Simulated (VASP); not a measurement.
# SrAsPt (P6_3/mmc) in VASP: further runs

The runs below take SrAsPt through relaxation of shape and atoms at fixed volume, single point, with PBEsol.

Everything below comes from runs of VASP 6.6.1. Logs are shortened: lines on timing, memory, paths and dates and some standing lists are left out, and cuts for length are marked.

## (1) The cell of the first run

The structure is hexagonal, space group P6_3/mmc (No. 194). Conventional cell: a = 4.337 Å, b = 4.337 Å, c = 9.362 Å, α = 90.00°, β = 90.00°, γ = 120.00°. Sr (site symmetry -3m) has 6 As at 3.43 Å and 6 Pt at 3.43 Å and 6 Sr at 4.34 Å within 4.5 Å. As (site symmetry -6m2) has 3 Pt at 2.50 Å and 6 Sr at 3.43 Å within 3.5 Å. Pt (site symmetry -6m2) has 3 As at 2.50 Å and 6 Sr at 3.43 Å within 3.5 Å.

## (2) Relaxation of shape and atoms at fixed volume, PBEsol (25.42 Å³/atom)

INCAR

```
PREC = Accurate ; ENCUT = 600
EDIFF = 1E-6 ; ISMEAR = 0
SIGMA = 0.1 ; LREAL = False
LASPH = True ; NELM = 80
ALGO = Fast ; ISIF = 4
LWAVE = False ; LCHARG = False
GGA = PS ; IBRION = 2
NSW = 50 ; EDIFFG = -0.01
```

KPOINTS

```
regular mesh
0
Gamma
  12 12 4
```

POSCAR

```
SrAsPt
1.0
    4.3372234059      0.0000000000      0.0000000000
   -2.1686117030      3.7561456514      0.0000000000
    0.0000000000      0.0000000000      9.3623392619
Sr As Pt
2 2 2
Direct
    0.0000000000      0.0000000000      0.5000000000
    0.0000000000      0.0000000000      0.0000000000
    0.3333333333      0.6666666667      0.7500000000
    0.6666666667      0.3333333333      0.2500000000
    0.3333333333      0.6666666667      0.2500000000
    0.6666666667      0.3333333333      0.7500000000
```

Potentials or basis: VASP PAW PBE potentials, release 64 (Sr_sv, As, Pt).

Launch:

```sh
$ cat potpaw_PBE.64/Sr_sv/POTCAR potpaw_PBE.64/As/POTCAR potpaw_PBE.64/Pt/POTCAR > POTCAR
$ mpirun -np 1 vasp_std > vasp.out
```

OUTCAR:

```text
PREC = Accurate
   ENCUT = 600
   EDIFF = 1E-6
   ISMEAR = 0
   LREAL = False
   LASPH = True
   NELM = 80
   ISIF = 4
   GGA = PS
   IBRION = 2
   NSW = 50
   EDIFFG = -0.01

 ion  position               nearest neighbor table
   1  0.000  0.000  0.500-   3 3.43   4 3.43   5 3.43   6 3.43   4 3.43   6 3.43   3 3.43   5 3.43
                             4 3.43   6 3.43   3 3.43   5 3.43   2 4.68   2 4.68
   2  0.000  0.000  0.000-   3 3.43   4 3.43   5 3.43   6 3.43   4 3.43   6 3.43   3 3.43   5 3.43
                             4 3.43   6 3.43   3 3.43   5 3.43   1 4.68   1 4.68
   3  0.333  0.667  0.750-   6 2.50   6 2.50   6 2.50   1 3.43   2 3.43   2 3.43   1 3.43   2 3.43
                             1 3.43
   4  0.667  0.333  0.250-   5 2.50   5 2.50   5 2.50   1 3.43   2 3.43   1 3.43   2 3.43   1 3.43
                             2 3.43
   5  0.333  0.667  0.250-   4 2.50   4 2.50   4 2.50   1 3.43   2 3.43   2 3.43   1 3.43   2 3.43
                             1 3.43
   6  0.667  0.333  0.750-   3 2.50   3 2.50   3 2.50   1 3.43   2 3.43   1 3.43   2 3.43   1 3.43
                             2 3.43

  LATTYP: Found a hexagonal cell.
 ALAT       =     4.3372234059
 C/A-ratio  =     2.1586020331

  Lattice vectors:

 A1 = (   4.3372234059,   0.0000000000,   0.0000000000)
 A2 = (  -2.1686117030,   3.7561456514,   0.0000000000)
 A3 = (   0.0000000000,   0.0000000000,   9.3623392619)

Analysis of symmetry for initial positions (statically):
=====================================================================
 Subroutine PRICEL returns:
 Original cell was already a primitive cell.

 Routine SETGRP: Setting up the symmetry group for a
 hexagonal supercell.

 Subroutine GETGRP returns: Found 24 space group operations
 (whereof 12 operations were pure point group operations)
 out of a pool of 24 trial point group operations.

The static configuration has the point symmetry D_3d.
 The point group associated with its full space group is D_6h.

Analysis of symmetry for dynamics (positions and initial velocities):
=====================================================================
 Subroutine PRICEL returns:
 Original cell was already a primitive cell.

 Routine SETGRP: Setting up the symmetry group for a
 hexagonal supercell.

 Subroutine GETGRP returns: Found 24 space group operations
 (whereof 12 operations were pure point group operations)
 out of a pool of 24 trial point group operations.

The dynamic configuration has the point symmetry D_3d.
[... 118 lines left out ...]
   PSTRESS=    0.0 pullay stress
   NELECT =      50.0000    total number of electrons
   NUPDOWN=      -1.0000    fix difference up-down
   EMIN   =  10.00;   EMAX   =-10.00  energy-range for DOS
   EFERMI =   0.00;   METHOD = LEGACY
   ISMEAR =     0;   SIGMA  =   0.10  broadening in eV -4-tet -1-fermi 0-gaus
   EFERMI_NEDOS =   21; number of points for ismear=-14 and -15
   IALGO  =     68    algorithm
   IMIX   =      4    mixing-type and parameters
     AMIX     =   0.40;   BMIX     =  1.00
     AMIX_MAG =   1.60;   BMIX_MAG =  1.00
  volume/ion in A,a.u.               =      25.42       171.55
  Fermi-wavevector in a.u.,A,eV,Ry     =   1.128804  2.133131 17.336530  1.274199
  Thomas-Fermi vector in A             =   2.265496
   LORBIT       =      0    0 simple, 1 ext, 2 COOP (PROOUT), +10 PAW based schemes
   GGA     = PS    functional components
   LHFCALC =     F    Hartree Fock is set to
   AEXX    =    0.0000 exact exchange contribution
   IVDW    =     0    specifies the selected vdW correction
   LEPSILON=     F    determine dielectric tensor
   LRPA    =     F    only Hartree local field effects (RPA)
 conjugate gradient relaxation of ions
 non-spin polarized calculation
 RMM-DIIS sequential band-by-band and
 Gauss-broadening in eV      SIGMA  =   0.10
  energy-cutoff  :      600.00
  volume of cell :      152.52
 maximum number of plane-waves:      5108
 NGX is ok and might be reduce to    36
   NGX = 17   NGY = 17   NGZ = 37

--------------------------------------- Ionic step        1  -------------------------------------------

 number of electron      49.9999999 magnetization

 Free energy of the ion-electron system (eV)
  ---------------------------------------------------
  ext. energy  EPLUGINS =         0.00000000
  ---------------------------------------------------
  free energy    TOTEN  =       -33.55705710 eV

  energy without entropy =      -33.52868436  energy(sigma->0) =      -33.54287073

------------------------ aborting loop because EDIFF is reached ----------------------------------------

  FORCE on cell =-STRESS in cart. coord.  units (eV):
  Direction    XX          YY          ZZ          XY          YZ          ZX
  --------------------------------------------------------------------------------------
  -------------------------------------------------------------------------------------
  Total       -6.0760477     -6.0760477     -4.8885781      0.0000000     -0.0000000      0.0000000
  in kB      -63.8253438    -63.8253438    -51.3516668      0.0000000     -0.0000000      0.0000000
  external PRESSURE =     -59.6674514 kB  Pullay stress =       0.0000000 kB
[... 67 lines left out ...]
--------------------------------------- Ionic step        3  -------------------------------------------

 number of electron      50.0000002 magnetization

 Free energy of the ion-electron system (eV)
  ---------------------------------------------------
  ext. energy  EPLUGINS =         0.00000000
  ---------------------------------------------------
  free energy    TOTEN  =       -33.56315968 eV

  energy without entropy =      -33.53561693  energy(sigma->0) =      -33.54938830

 E-fermi :   4.2810     XC(G=0):  -9.9555

 val. band max:        4.2757807829   @ k =   0.1667   0.1667   0.5000
 cond. band min:       4.2820041510   @ k =   0.3333   0.3333   0.0000
 fundamental gap:      0.0062233681
 Fermi energy:         4.2809800755

 k-point     1 :       0.0000    0.0000    0.0000
  band No.  band energies     occupation
      1     -30.7944      2.00000
      2     -30.7926      2.00000
      3     -12.8991      2.00000
      4     -12.7928      2.00000
      5     -12.7872      2.00000
      6     -12.7872      2.00000
[... 781 lines left out ...]
     29       7.1317      0.00000
     30       7.6457      0.00000

 [... further k-points ...]

------------------------ aborting loop because EDIFF is reached ----------------------------------------

  FORCE on cell =-STRESS in cart. coord.  units (eV):
  Direction    XX          YY          ZZ          XY          YZ          ZX
  --------------------------------------------------------------------------------------
  -------------------------------------------------------------------------------------
  Total       -5.3709813     -5.3709813     -5.3603389      0.0000000     -0.0000000      0.0000000
  in kB      -56.4190318    -56.4190318    -56.3072403      0.0000000     -0.0000000      0.0000000
  external PRESSURE =     -56.3817680 kB  Pullay stress =       0.0000000 kB
[... 21 lines left out ...]
  FREE ENERGIE OF THE ION-ELECTRON SYSTEM (eV)
  ---------------------------------------------------
  free  energy   TOTEN  =       -33.5631596805 eV

  energy  without entropy=      -33.5356169264  energy(sigma->0) =      -33.54938830

 reached required accuracy - stopping structural energy minimisation
```

CONTCAR:

```text
SrAsPt
   1.00000000000000
     4.3156000842543580    0.0000000000044406    0.0000000000000000
    -2.1578000421730841    3.7374193055381126    0.0000000000000000
     0.0000000000000000   -0.0000000000000000    9.4563943385743663
  Sr              As              Pt
     2     2     2
Direct
     0.0000000000000000    0.0000000000000000    0.5000000000000000
     0.0000000000000000    0.0000000000000000    0.0000000000000000
     0.3333333332999970    0.6666666667000030    0.7500000000000000
     0.6666666667000030    0.3333333332999970    0.2500000000000000
     0.3333333332999970    0.6666666667000030    0.2500000000000000
     0.6666666667000030    0.3333333332999970    0.7500000000000000

  0.00000000E+00  0.00000000E+00  0.00000000E+00
  0.00000000E+00  0.00000000E+00  0.00000000E+00
  0.00000000E+00  0.00000000E+00  0.00000000E+00
  0.00000000E+00  0.00000000E+00  0.00000000E+00
  0.00000000E+00  0.00000000E+00  0.00000000E+00
  0.00000000E+00  0.00000000E+00  0.00000000E+00
```

It took 27 min on 1 thread of Intel Xeon 8259CL, shared host; peak memory 0.56 GiB.

Results:

```
Free energy               : -33.5632 eV
Energy gained by relaxing : 1.0 meV/atom
Ionic steps               : 3
Pressure after relaxing   : -5.6 GPa
Band gap on the k mesh    : zero (bands 25 and 26 overlap by 2.36 eV)
```

Step by step:
```tsv
step	energy change (eV)	largest force (eV/Å)	pressure (GPa)	volume (Å³)
1	0.0000	0.0000	-5.97	152.52
2	-0.0052	0.0000	-5.76	152.52
3	-0.0061	0.0000	-5.64	152.52
```

Final structure:
```cif
data_structure
_symmetry_space_group_name_H-M 'P 1'
_symmetry_Int_Tables_number 1
_cell_length_a 4.3156
_cell_length_b 4.3156
_cell_length_c 9.4564
_cell_angle_alpha 90.000
_cell_angle_beta 90.000
_cell_angle_gamma 120.000
_cell_volume 152.52
loop_
_atom_site_label
_atom_site_type_symbol
_atom_site_fract_x
_atom_site_fract_y
_atom_site_fract_z
_atom_site_occupancy
Sr1 Sr 0.00000 0.00000 0.50000 1
Sr2 Sr 0.00000 0.00000 0.00000 1
As1 As 0.33333 0.66667 0.75000 1
As2 As 0.66667 0.33333 0.25000 1
Pt1 Pt 0.33333 0.66667 0.25000 1
Pt2 Pt 0.66667 0.33333 0.75000 1
```

Levels at points of the mesh, in eV from the Fermi level:
| k point | band 22 | band 23 | band 24 | band 25 | band 26 | band 27 | band 28 | band 29 |
| --- | --- | --- | --- | --- | --- | --- | --- | --- |
| (0.00, 0.00, 0.00) | -1.58 | 0.79 | 1.35 | 1.52 | 1.52 | 2.13 | 2.44 | 2.44 |
| (0.50, 0.00, 0.00) | -2.34 | -1.05 | -0.57 | -0.32 | -0.18 | 0.70 | 2.10 | 3.50 |
| (0.00, 0.00, 0.50) | -1.91 | 1.15 | 1.15 | 1.91 | 1.91 | 1.91 | 1.91 | 2.64 |
| (0.50, 0.00, 0.50) | -2.40 | -0.81 | -0.81 | -0.20 | -0.20 | 1.22 | 1.22 | 3.18 |

Caveat: the PAW data sets were made with another functional, which shifts forces and pressure a little; spin-orbit coupling is left out, which moves the levels of the heavy elements.

## (3) Single point, PBEsol (21.72 Å³/atom)

This run uses another cell than the first one, of 21.72 Å³/atom.

INCAR

```
ALGO     = Fast           # electronic algorithm
EDIFF    = 1E-6           # SCF threshold, eV
ENCUT    = 520            # plane-wave cutoff, eV
GGA      = PS             # functional
ISIF     = 2              # what is computed and relaxed
ISMEAR   = 0              # smearing method
LASPH    = True           # aspherical terms in the spheres
LCHARG   = False          # write CHGCAR
LREAL    = False          # projectors in reciprocal space
LWAVE    = False          # write WAVECAR
NBANDS   = 34             # bands
NELM     = 60             # most SCF steps
PREC     = Accurate       # precision mode
SIGMA    = 0.1            # smearing width, eV
```

KPOINTS

```
k-points
0
Gamma
  12 12 4
```

POSCAR: that of step 2 with these lines changed.

```diff
@@ -2,5 +2,5 @@
 1.0
-    4.3372234059      0.0000000000      0.0000000000
-   -2.1686117030      3.7561456514      0.0000000000
-    0.0000000000      0.0000000000      9.3623392619
+    4.1978959057      0.0000000000      0.0000000000
+   -2.0989479528      3.6354844967      0.0000000000
+    0.0000000000      0.0000000000      8.5404311704
 Sr As Pt
```

Potentials or basis: VASP PAW PBE potentials, release 64 (Sr_sv, As, Pt).

Launch:

```sh
$ cat potpaw_PBE.64/Sr_sv/POTCAR potpaw_PBE.64/As/POTCAR potpaw_PBE.64/Pt/POTCAR > POTCAR
$ mpirun -np 1 vasp_std > vasp.out
```

Wall time 2.6 min (1 thread of Intel Xeon 6975P-C (Granite Rapids), shared host); peak memory 0.41 GiB.

The run converged. Its results:

```
Free energy            : -33.6777 eV
Pressure               : 5.4 GPa
Band gap on the k mesh : zero (bands 25 and 26 overlap by 2.24 eV)
```

Levels at points of the mesh, in eV from the Fermi level:
```csv
k point,band 23,band 24,band 25,band 26,band 27,band 28
"(0.00, 0.00, 0.00)",1.13,1.30,1.30,1.72,2.64,2.64
"(0.50, 0.00, 0.00)",-1.44,-0.66,-0.27,-0.16,0.88,2.27
"(0.00, 0.00, 0.50)",1.46,1.46,1.89,1.89,1.89,1.89
"(0.50, 0.00, 0.50)",-1.05,-1.05,-0.08,-0.08,1.40,1.40
```

Caveat: the cell stands under pressure; the PAW data sets were made with another functional, which shifts forces and pressure a little; spin-orbit coupling is left out, which moves the levels of the heavy elements.

[end of part 1 of 3]
